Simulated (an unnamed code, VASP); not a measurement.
# Cross-check of SnS between VASP and the unnamed code, part 2 of 2

Wanted: the spread between two codes on one cell, functional and k mesh. The cell is taken from a series of VASP runs on this material, whose earlier steps may have relaxed, scaled or displaced it; both programs get it as it stands.

VASP 6.6.1 and the unnamed code.

So far. Step 4 (Comparison): The walks stopped with 0.00 GPa left in the unnamed code and -0.02 GPa in VASP; each walk ends within a tolerance, so the volume difference is uncertain by about these residues over the bulk modulus, most in soft cells.

**6. VASP: band structure, PBE0**

Level of this step: PBE0; plane waves and PAW (Sn_d, S) (VASP).

The same cell, functional, mesh and smearing now go to VASP, with its own data sets and cutoff.

The run reads the wave functions of an earlier VASP run, which isn't shown here.

Contents of INCAR:

```
SYSTEM = SnS
PREC = Accurate
ENCUT = 350
EDIFF = 1E-06
NELM = 100
ISMEAR = 0
SIGMA = 0.03
LREAL = .FALSE.
ALGO = Normal
LHFCALC = .TRUE.
AEXX = 0.25
GGA = PE
LASPH = .TRUE.
NBANDS = 16
PRECFOCK = Fast
HFRCUT = -1
LORBIT = 11
LWAVE = .FALSE.
LCHARG = .FALSE.
KPAR = 4
```

Contents of POSCAR:

```
SnS
1.0
    0.0000000000      2.9000000000      2.9000000000
    2.9000000000      0.0000000000      2.9000000000
    2.9000000000      2.9000000000      0.0000000000
Sn S
1 1
Direct
    0.5000000000      0.5000000000      0.5000000000
    0.0000000000      0.0000000000      0.0000000000
```

Contents of KPOINTS:

```
Automatic mesh
0
Gamma
4 4 4
0 0 0
```

Contents of KPOINTS_OPT:

```
Line mode
10
Line-mode
Reciprocal
  0.00000000   0.00000000   0.00000000 GAMMA
  0.50000000   0.00000000   0.50000000 X

  0.50000000   0.00000000   0.50000000 X
  0.50000000   0.25000000   0.75000000 W

  0.50000000   0.25000000   0.75000000 W
  0.37500000   0.37500000   0.75000000 K

  0.37500000   0.37500000   0.75000000 K
  0.00000000   0.00000000   0.00000000 GAMMA

  0.00000000   0.00000000   0.00000000 GAMMA
  0.50000000   0.50000000   0.50000000 L

  0.50000000   0.50000000   0.50000000 L
  0.62500000   0.25000000   0.62500000 U

  0.62500000   0.25000000   0.62500000 U
  0.50000000   0.25000000   0.75000000 W

  0.50000000   0.25000000   0.75000000 W
  0.50000000   0.50000000   0.50000000 L

  0.50000000   0.50000000   0.50000000 L
  0.37500000   0.37500000   0.75000000 K

  0.62500000   0.25000000   0.62500000 U
  0.50000000   0.00000000   0.50000000 X
```

The projector-augmented-wave data sets are Sn_d and S (PBE family, release 64).

Launch:

```
$ mpirun -np 4 vasp_std
```

Numbers of over 12 decimals in the logs are rounded to 6 here.

The log of the run:

```text
[banner, memory and clock lines left out]
running    4 mpi-ranks, on    1 nodes
[...]
LDA part: xc-table for (Slater+PW92), standard interpolation
 found WAVECAR, reading the header
 POSCAR, INCAR and KPOINTS ok, starting setup
[...]
HFRCUT set to (new)   9.066475
 reading WAVECAR
 the WAVECAR file was read successfully
 initial charge from wavefunction
 entering main loop
       N       E                     dE             d eps       ncg     rms          rms(c)
DAV:   1    -0.114273833717E+02   -0.11427E+02   -0.10803E+00   312   0.127E+01    0.177E+00
DAV:   2    -0.114352129269E+02   -0.78296E-02   -0.68361E-02   272   0.162E+00    0.118E+00
DAV:   3    -0.114291016732E+02    0.61113E-02   -0.10459E-02   368   0.920E-01    0.750E-01
DAV:   4    -0.114285223935E+02    0.57928E-03   -0.37388E-03   320   0.463E-01    0.460E-01
[...]
DAV:   8    -0.114282471556E+02    0.87264E-05   -0.74697E-06   312   0.179E-02    0.382E-02
DAV:   9    -0.114282439286E+02    0.32270E-05   -0.15664E-06   264   0.994E-03    0.219E-02
DAV:  10    -0.114282430334E+02    0.89520E-06   -0.99750E-07   184   0.740E-03
   1 F= -.11428243E+02 E0= -.11428243E+02  d E =-.215624E-20
 Start KPOINTS_OPT (optional k-point list driver)
k-point batch [1-8\100]
       N       E                     dE             ncg
DAV:   1    -0.330387688248E+03   -0.23493E+04      272
DAV:   2    -0.137051108415E+04   -0.10401E+04      264
DAV:   3    -0.146242113545E+04   -0.91910E+02      328
DAV:   4    -0.146508738659E+04   -0.26663E+01      336
DAV:   5    -0.146514280403E+04   -0.55417E-01      360
DAV:   6    -0.146514484287E+04   -0.20388E-02      344
DAV:   7    -0.146514493715E+04   -0.94274E-04      360
DAV:   8    -0.146514494036E+04   -0.32141E-05      296
DAV:   9    -0.146514494048E+04   -0.11805E-06      272
[...]
k-point batch [97-100\100]
       N       E                     dE             ncg
DAV:   1     0.220788587035E+04   -0.24656E+04      136
DAV:   2     0.167725043093E+04   -0.53064E+03      144
DAV:   3     0.163139151378E+04   -0.45859E+02      152
DAV:   4     0.163012772653E+04   -0.12638E+01      168
DAV:   5     0.163009648626E+04   -0.31240E-01      200
DAV:   6     0.163009524801E+04   -0.12382E-02      192
DAV:   7     0.163009516114E+04   -0.86869E-04      224
DAV:   8     0.163009516031E+04   -0.83435E-06      160
```

Parts of OUTCAR (step 6):

```text
 POSITION                                       TOTAL-FORCE (eV/Angst)
 -----------------------------------------------------------------------------------
      2.90000      2.90000      2.90000        -0.000000     -0.000000      0.000000
      0.00000      0.00000      0.00000         0.000000      0.000000     -0.000000
 -----------------------------------------------------------------------------------
    total drift:                                0.000000      0.000002     -0.000001

  FREE ENERGIE OF THE ION-ELECTRON SYSTEM (eV)
  ---------------------------------------------------
  free  energy   TOTEN  =       -11.4282430334 eV

  energy  without entropy=      -11.4282430334  energy(sigma->0) =      -11.42824303

[... 3 further parts left out ...]
[key lines of the parts left out:]
E-fermi :   6.6124
```

The k-mesh is coarse for unscreened exact exchange, which converges slowly with it.

**7. Comparison**

What differs besides the data sets and the points named for the pairs above, as far as they apply: exact exchange at q = 0 is treated differently, which shows on coarse meshes; VASP keeps PBE cores, the unnamed code makes them for the functional; the cutoff is 420 eV in the unnamed code and 350 eV in VASP; VASP takes a coarser grid for exact exchange (PRECFOCK = Fast). Total energies have different zeros and are not compared.

Both answers:

| quantity | unnamed code | VASP | difference |
| --- | --- | --- | --- |
| gap over the path points (eV) | 0.306 | 0.344 | -0.038 |

Levels at points of the path, from each program's valence-band top (eV; 4 filled, then empty):

```
k (reciprocal lattice)                                 unnamed                                    VASP
     0.000 0.000 0.000  -5.88 -3.71 -3.71 -3.71 5.74 5.74 5.74  -5.89 -3.70 -3.70 -3.70 5.77 5.77 5.77
     0.500 0.000 0.500  -7.35 -7.05 -5.25 -5.25 3.51 6.44 6.44  -7.33 -7.00 -5.23 -5.23 3.51 6.45 6.45
     0.500 0.222 0.722  -8.35 -6.62 -6.29 -1.99 2.45 4.96 5.43  -8.35 -6.61 -6.27 -1.98 2.46 4.98 5.45
     0.403 0.347 0.750  -8.53 -6.82 -5.03 -3.23 3.54 4.53 5.76  -8.50 -6.81 -5.02 -3.22 3.54 4.54 5.79
     0.125 0.125 0.250  -7.58 -4.30 -3.40 -1.89 2.95 3.41 4.74  -7.56 -4.29 -3.40 -1.87 2.96 3.43 4.76
     0.278 0.278 0.278  -8.54 -3.59 -3.59 -1.46 2.46 3.03 3.03  -8.49 -3.59 -3.59 -1.44 2.46 3.05 3.05
     0.556 0.389 0.556  -9.59 -4.95 -3.90 -1.52 1.56 2.70 4.23  -9.58 -4.93 -3.88 -1.51 1.58 2.71 4.24
     0.583 0.250 0.667  -8.51 -6.80 -5.28 -2.96 3.31 4.58 5.72  -8.48 -6.79 -5.27 -2.94 3.32 4.59 5.75
     0.500 0.306 0.694  -8.71 -6.22 -5.94 -1.82 2.10 4.98 5.18  -8.70 -6.20 -5.93 -1.81 2.11 5.00 5.20
     0.500 0.472 0.528   -9.89 -3.66 -3.52 0.00 0.31 2.01 2.41   -9.88 -3.63 -3.49 0.00 0.34 2.03 2.43
```

Among the levels compared at these points, filled levels agree within 51 meV and empty ones within 39 meV.

**8. Outcome**

| Property | Result |
| --- | --- |
| difference in volume (relaxation of cell and atoms, LDA) | -0.16 % |
| difference in gap over the path points (band structure, PBE0) | -0.038 eV |

What this shows: The difference in gap over the path points is -0.038 eV (band structure, PBE0), within the 0.08 eV picked in this series as the mark of a large difference. Such differences can come from data sets, numerical settings and the points named under the comparisons, not from the functional's error against experiment.

[Lines on the potential files, build, host, timing and source positions are cut from VASP's logs without a mark.]

[Logs are printed without paths, hosts, clocks, repeated set-up lines and the standing remarks that a program may print on its own settings, such as how far it seeks lower states.]

[Hosts, paths, dates, database ids (printed as entryN), source tags and the programs' standing remarks are cut or masked in the printed files.]
